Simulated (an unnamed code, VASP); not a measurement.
# Cross-check of Al2O3 between VASP and the unnamed code, part 3 of 3

Aim: how closely do two programs agree when they are given the same cell, functional and k mesh? The cell is taken from a series of runs on this material, whose earlier steps may have relaxed, scaled, displaced or heated it; both programs get it as it stands.

VASP 6.6.1 and the unnamed code.

So far: Starting point; VASP: zone-centre phonons, PBEsol.

## Step 3: unnamed code: zone-centre phonons, PBEsol

Level of this step: the unnamed code beside VASP: Kohn-Sham DFT, plane waves, PBEsol (unnamed code).

The unnamed code runs on its PAW soft_1 files.

The same cell, functional and mesh now go to the unnamed code.

input.yaml

```yaml
crystal:
  lattice:
    - [4.6659937952, 0.0, 0.0]
    - [0.0, 9.6643623695, 0.0]
    - [0.0, 0.0, 3.0030125363]
  atoms:
    - { symbol: Al, position: [0.4255566704, 0.3300809558, 0.5] }
    - { symbol: Al, position: [0.5744433296, 0.6699190442, 0.5] }
    - { symbol: Al, position: [-0.0744433296, 0.1699190442, 0.0] }
    - { symbol: Al, position: [1.0744433296, 0.8300809558, 0.0] }
    - { symbol: O, position: [0.7465715667, 0.2255973338, 0.5] }
    - { symbol: O, position: [0.0, 0.0, 0.0] }
    - { symbol: O, position: [0.7534284333, 0.7255973338, 0.0] }
    - { symbol: O, position: [0.2465715667, 0.2744026662, 0.0] }
    - { symbol: O, position: [0.2534284333, 0.7744026662, 0.5] }
    - { symbol: O, position: [0.5, 0.5, 0.5] }
kpoints:
  mp_grid: { grid: [4, 2, 6] }
hamiltonian:
  xc: pbesol
  pseudopotentials: { kind: paw, paw: { folder: soft_1 }, xc_functional: pbe }
scf:
  occupations: { method: fixed }
output:
  eigenvalues: true
basis:
  ecutwfc: 600.0
phonons:
  method: dfpt
  dielectric: true
  rigid_motions: translations
```

Run with:

```
> dft run input.yaml --threads 4 --pin off --max-ram 10240MiB --backend cpu --events-out ev --progress --plain --runs-dir out
```

Numbers of over 12 decimals in the logs are rounded to 6 here.

The program printed:

```text
Engine: dft, aarch64-unknown-linux-gnu
Pseudopotentials: kind: paw
Pseudopotential: Al, paw, valence charge 3, recommended cutoff 420 eV (normal), soft_1/Al.paw
Pseudopotential: O, paw, valence charge 6, recommended cutoff 420 eV (normal), soft_1/O.paw
Functional definition: PBEsol
  exchange = pbesol_x
  correlation = pbesol_c
Crystal: 10 atoms, lattice volume = 135.417 Å³
Basis set: ecut = 600 eV, 4479 PW (Γ), exchange–correlation on 80×160×48 points (8 copies of the dense FFT grid, shifted against one another)
Bands: 34, of which v1, the nominal top of the filled ones, is band 24 counted from 1 (23 counted from 0)
Symmetry: 8 space group operations
k-points: 28 of 48 (irreducible under 1 space group operation, time reversal used)
Non-local potential: Al, projectors of the file, l = 0: 2, l = 1: 2, l = 2: 1
Non-local potential: O, projectors of the file, l = 0: 2, l = 1: 2, l = 2: 1
PAW form: soft (Blöchl's): semilocal exchange-correlation on the pseudo side does not see the compensation charge
PAW frozen core: Al, regenerated for the run's functional, and the local potential with it (the file was generated under x = pbe(κ = 0.804, μ = 0.219515), c = pbe(β = 0.066725))
PAW frozen core: O, regenerated for the run's functional, and the local potential with it (the file was generated under x = pbe(κ = 0.804, μ = 0.219515), c = pbe(β = 0.066725))
PAW one-centre angular grid: Al, 110 points (default); XC on 64 Gauss nodes
PAW one-centre angular grid: O, 110 points (default); XC on 64 Gauss nodes
Initial density: superposition of atomic densities (chi_scale 0.1, normalization cell, long waves kept (reshape's long-wave potential 0.02 eV rms))
Initial wavefunctions: pseudopotential atomic-orbital guess
Functional: x = pbesol(κ = 0.804, μ = 0.123457), c = pbesol(β = 0.046)
SCF iter   1: F=—  HF=-5482.703129 eV  |F-HF|=—  |Δ(HF+E_count)|=         —  Δρ=1.15e-1  dr2=1.91e1  ethr=3.10e-3  ⟨swp⟩=4.9  Hψ=3618  notcnv=0  defer=216
preconditioner: auto → Resta (q_TF=auto, 2.295 Å⁻¹)  ε∞=2.8  [insulator: Δε(μ)=5.640 eV  Ē_g=16.558 eV  n_scr=22 (ndim 8)  ℏωp=22.1 eV  f_vac=0.051  ε∞_Penn≈2.8]
SCF iter   2: F=—  HF=-5477.521534 eV  |F-HF|=—  |Δ(HF+E_count)|=    5.18e0  Δρ=4.54e-2  dr2=1.23e0  ethr=3.10e-3  ⟨swp⟩=3.5  Hψ=2281  notcnv=0  defer=211
SCF iter   3: F=—  HF=-5477.278809 eV  |F-HF|=—  |Δ(HF+E_count)|=   2.43e-1  Δρ=2.03e-2  dr2=4.28e-1  ethr=2.57e-3  ⟨swp⟩=2.0  Hψ=1237  notcnv=0  defer=215
SCF iter   4: F=—  HF=-5477.235291 eV  |F-HF|=—  |Δ(HF+E_count)|=   4.35e-2  Δρ=5.63e-3  dr2=3.39e-2  ethr=8.91e-4  ⟨swp⟩=2.4  Hψ=1263  notcnv=0  defer=224
SCF iter   5: F=—  HF=-5477.232250 eV  |F-HF|=—  |Δ(HF+E_count)|=   3.04e-3  Δρ=1.56e-3  dr2=3.55e-3  ethr=7.06e-5  ⟨swp⟩=3.0  Hψ=1862  notcnv=0  defer=224
SCF iter   6: F=—  HF=-5477.238344 eV  |F-HF|=—  |Δ(HF+E_count)|=   6.09e-3  Δρ=2.95e-4  dr2=2.88e-4  ethr=7.40e-6  ⟨swp⟩=3.1  Hψ=1419  notcnv=0  defer=224
SCF iter   7: F=—  HF=-5477.238882 eV  |F-HF|=—  |Δ(HF+E_count)|=   5.38e-4  Δρ=6.16e-5  dr2=1.14e-5  ethr=6.00e-7  ⟨swp⟩=2.0  Hψ=1402  notcnv=0  defer=224
SCF iter   8: F=—  HF=-5477.238911 eV  |F-HF|=—  |Δ(HF+E_count)|=   2.95e-5  Δρ=1.15e-5  dr2=2.74e-7  ethr=2.38e-8  ⟨swp⟩=2.0  Hψ=1527  notcnv=0  defer=212
SCF iter   9: F=—  HF=-5477.238900 eV  |F-HF|=—  |Δ(HF+E_count)|=   1.13e-5  Δρ=2.00e-6  dr2=5.58e-9  ethr=5.71e-10  ⟨swp⟩=2.0  Hψ=1459  notcnv=0  defer=131
SCF iter  10: F=-5477.238900 eV  HF=-5477.238900 eV  |F-HF|=2.38e-10  |Δ(HF+E_count)|=   9.82e-9  Δρ=2.77e-7  dr2=9.56e-11  ethr=1.00e-12  ⟨swp⟩=14.2  Hψ=7444  notcnv=0
SCF 1 converged in 10 iterations: F = -5477.238900 eV  dr2 = 9.56e-11
  greatest PAW one-centre occupation: 0.857 electrons in one spin orbital (limit 2), on the O atom at site 9 (counted from 0), in its partial waves of l = 0
DFPT response loops at Γ: preconditioner auto → Resta (q_TF=auto, 2.295 Å⁻¹)  ε∞=4.2 (no band partly filled); β = 1.00, the filter's whole step (`scf.mixing.beta` (0.50) is not read by the response loops at its default; to damp them type it under 1.00, their step now; it binds the ground state too); Broyden in place of MSR1
── the response to a field inside a basis, on 6×4×8 k-points: an SCF that follows is theirs, and a resumed run solves both again ──
Bands: 25, of which v1, the nominal top of the filled ones, is band 24 counted from 1 (23 counted from 0)
k-points: 24 of 192
Initial density: handed on by an earlier stage of this run
Initial wavefunctions: pseudopotential atomic-orbital guess (no wavefunctions were taken with the density)
Eigensolver: Dense (24 Hₖ)
SCF iter   1: F=—  HF=-5477.161389 eV  |F-HF|=—  |Δ(HF+E_count)|=         —  Δρ=3.78e-4  dr2=3.05e-5  ethr=1.00e-1
preconditioner: auto → Resta (q_TF=auto, 2.295 Å⁻¹)  ε∞=4.0  [insulator: Δε(μ)=3.786 eV  Ē_g=12.791 eV  n_scr=22 (ndim 8)  ℏωp=22.1 eV  f_vac=0.144  ε∞_Penn≈4.0]
[...]
E_xc         = -577.752781
  E_vxc        = -666.487903  (∫ρ·V_xc dr)
  E_paw        = -2774.153262  (= ΣΔE_a)
  E_vpaw       = -279.940771  (= ΣTr[D̂ρ^β])
  E_aug_tail   = 0.001184  (compensation charges beyond the density's cutoff)
  E_ewald      = -1737.374689
  E_core_change = 0.288284  (= ΣΔE_core)
  E_smearing   = -0.000000  (= −TS)
  E_closure    = -0.000000  (closes the sum)
  Σ components = -5477.238900   (vs F -5477.238900, Δ=0.00e0)
--- Band table (eV; the first three rows and the last of 28) ---
  k-point 0: bands = [... 20 lower, 1.6770, 2.4540, 2.9385, 2.9987, 6.4001, 8.0694, 9.3060, 9.3906, ... 6 higher]
  k-point 1: bands = [... 20 lower, 1.8088, 2.3514, 2.4416, 2.5257, 7.3636, 8.7273, 9.6275, 10.2126, ... 6 higher]
  k-point 2: bands = [... 20 lower, 1.6274, 1.7806, 2.0635, 2.3700, 9.2090, 9.5307, 10.0532, 10.5830, ... 6 higher]
  k-point 27: bands = [... 20 lower, 1.4110, 1.4110, 2.1723, 2.1723, 9.9524, 9.9524, 11.0147, 11.0147, ... 6 higher]
--- Phonons (Γ-DFPT): 9 representative perturbations + reference, on 28 of 48 k-points (Σ response iterations 29) ---
  k mesh reduced under 1 symmetry operation, with k and −k counted as one. Each operation leaves every solved perturbation unchanged. A smaller set is not considered because the run solves the response to a homogeneous field
  ASR residual: 1.218e-4 → 0.000e0 eV/Å²; symmetrization residual: 1.363e-5 eV/Å²
  ASR residual per site (eV/Å²): 3.31e-5 3.31e-5 3.31e-5 3.31e-5 1.02e-4 1.22e-4 1.02e-4 1.02e-4 1.02e-4 1.22e-4
  Γ frequencies (cm⁻¹): 0.00 0.00 0.00 54.32 59.25 87.78 93.99 117.38 201.65 251.70 251.84 297.86 304.78 325.53 371.91 400.20 523.97 527.58 577.34 642.79 663.86 663.99 681.29 682.42 693.51 713.41 751.36 864.37 1067.77 1161.56
  ε∞ (high-frequency dielectric tensor):
        2.483355     0.000000     0.000000
        0.000000     2.564420     0.000000
        0.000000     0.000000     2.663488
  ε⁰ (static dielectric tensor: ions relaxed, cell fixed):
        5.528087     0.000000    -0.000000
        0.000000     4.346357    -0.000000
       -0.000000    -0.000000    13.224639
  ε⁰ − ε∞ (ionic part):
        3.044732     0.000000    -0.000000
        0.000000     1.781937    -0.000000
       -0.000000    -0.000000    10.561152
  softest optical mode at Γ: 54.32 cm⁻¹; the repairs (sum rule, projections) moved no ω² at Γ by more than (3.04 cm⁻¹)²
  Born effective charges Z* (e; rows j = field, columns β = displacement):
    site 0:
         2.44272   -0.04756    0.00000
         0.06431    2.68463    0.00000
         0.00000    0.00000    2.72427
    site 1:
         2.44272   -0.04756    0.00000
         0.06431    2.68463    0.00000
         0.00000    0.00000    2.72427
    site 2:
         2.44272    0.04756    0.00000
        -0.06431    2.68463    0.00000
         0.00000    0.00000    2.72427
    site 3:
         2.44272    0.04756    0.00000
        -0.06431    2.68463    0.00000
         0.00000    0.00000    2.72427
    site 4:
        -1.87713    0.50023    0.00000
         0.49699   -1.41397    0.00000
         0.00000    0.00000   -2.00565
    site 5:
[...]
site 6:
[...]
site 7:
[...]
site 8:
[...]
site 9:
[...]
Z* charge neutrality: 7.921e-3 e pre-enforcement
  solved inside a basis spanned on kpoints, on 6×4×8 k-points, its susceptibility summed on 8×4×12: ε∞ is read to err by 8.8e-3, Z* by 1.3e-2 e (field_mesh: kpoints solves on kpoints); Z* is corrected for what the basis lacks
  optical modes at Γ without the LO–TO term, one row a degenerate level:
      ω (cm⁻¹)  modes    IR ((D/Å)²/amu)
[...]
optical modes at Γ + LO–TO along q̂ = [1.0000, 0.0000, 0.0000]:
      ω (cm⁻¹)  modes    IR ((D/Å)²/amu)
[...]
optical modes at Γ + LO–TO along q̂ = [0.0000, 1.0000, 0.0000]:
      ω (cm⁻¹)  modes    IR ((D/Å)²/amu)
[...]
optical modes at Γ + LO–TO along q̂ = [0.0000, 0.0000, 1.0000]:
      ω (cm⁻¹)  modes    IR ((D/Å)²/amu)
[...]
682.42      1             0.0000
        693.51      1            33.4472
        713.41      1             0.0000
        751.36      1            14.4701
        858.04      1            51.8993
        864.37      1             0.0000
       1067.77      1            32.8734
       1161.56      1             1.0387
```

Run time: 1.7 min. Hardware: 4 threads of Arm Neoverse V1, shared host; peak memory 1.4 GiB.

Reading the cycles: dr2 is the Hartree energy of the density residual (eV), the measure of convergence; HF is the Harris–Foulkes estimate of the energy, which meets the free energy F at convergence.

## Step 4: Comparison

Known differences besides the potentials themselves: fixed occupations in the unnamed code, narrow Gaussian smearing in VASP; VASP's response is taken on the typed mesh, the unnamed code refines its own for the field response alone; the unnamed code makes its cores anew for this functional, VASP keeps those of its PBE data sets. Total energies have different zeros and are not compared.

Both answers:

```
                                     quantity  unnamed  VASP  difference
                                        ε∞ xx    2.48   2.48     +0.28 %
                                        ε∞ yy    2.56   2.55     +0.44 %
                                        ε∞ zz    2.66   2.66     -0.05 %
Born charge of Al1 (mean of the diagonal) (e)    2.62   2.60       +0.01
 Born charge of O5 (mean of the diagonal) (e)   -1.77  -1.76       -0.01
                        optical mode 1 (cm⁻¹)    54.3   52.9     +2.64 %
                        optical mode 2 (cm⁻¹)    59.2   57.7     +2.70 %
                        optical mode 3 (cm⁻¹)    87.8   84.4     +3.95 %
                        optical mode 4 (cm⁻¹)    94.0   93.4     +0.64 %
                        optical mode 5 (cm⁻¹)   117.4  115.5     +1.63 %
                        optical mode 6 (cm⁻¹)   201.7  202.8     -0.55 %
                   optical mode 7 to 8 (cm⁻¹)   251.7  252.5     -0.33 %
                        optical mode 9 (cm⁻¹)   297.9  299.9     -0.68 %
                       optical mode 10 (cm⁻¹)   304.8  306.4     -0.53 %
                       optical mode 11 (cm⁻¹)   325.5  327.4     -0.57 %
                       optical mode 12 (cm⁻¹)   371.9  374.4     -0.66 %
                       optical mode 13 (cm⁻¹)   400.2  402.8     -0.65 %
                       optical mode 14 (cm⁻¹)   524.0  526.2     -0.42 %
                       optical mode 15 (cm⁻¹)   527.6  530.1     -0.48 %
                       optical mode 16 (cm⁻¹)   577.3  581.9     -0.78 %
                       optical mode 17 (cm⁻¹)   642.8  646.9     -0.64 %
                       optical mode 18 (cm⁻¹)   663.9  669.0     -0.77 %
                       optical mode 19 (cm⁻¹)   664.0  669.2     -0.78 %
                       optical mode 20 (cm⁻¹)   681.3  687.4     -0.90 %
                       optical mode 21 (cm⁻¹)   682.4  688.4     -0.87 %
                       optical mode 22 (cm⁻¹)   693.5  698.7     -0.74 %
```

Modes are paired by rising frequency, not by their patterns, so a pair may set unlike modes beside each other; they are those without the splitting of longitudinal modes.

## Step 5: Summary of results

```yaml
r_m_s_difference_of_the_optical_zone_centre_modes_each_program_s_sorted_by_frequency_zone_centre_phonons_pbesol: 4.4 cm⁻¹
difference_in_optical_mode_3_zone_centre_phonons_pbesol: +3.9 %
```

**Reading.** The r.m.s. difference of the optical zone-centre modes, each program's sorted by frequency is 4.4 cm⁻¹ (zone-centre phonons, PBEsol). Among the rows given in per cent, the largest difference of the zone-centre phonons, PBEsol pair is in optical mode 3, +3.9 %. VASP runs on this material, other cells and data sets included, that failed, so that no pair exists: relaxation of cell and atoms, PBEsol (not converged). Such differences can come from data sets, numerical settings and the points named under the comparisons, not from the functional's error against experiment.

[Lines on the potential files, build, host, timing and source positions are cut from VASP's logs without a mark.]

[Logs are printed without paths, hosts, clocks, repeated set-up lines and the standing remarks that a program may print on its own settings, such as how far it seeks lower states.]

[Hosts, paths, dates, database ids (printed as entryN), source tags and the programs' standing remarks are cut or masked in the printed files.]

[VASP runs that did not converge can be left out without a line of their own.]
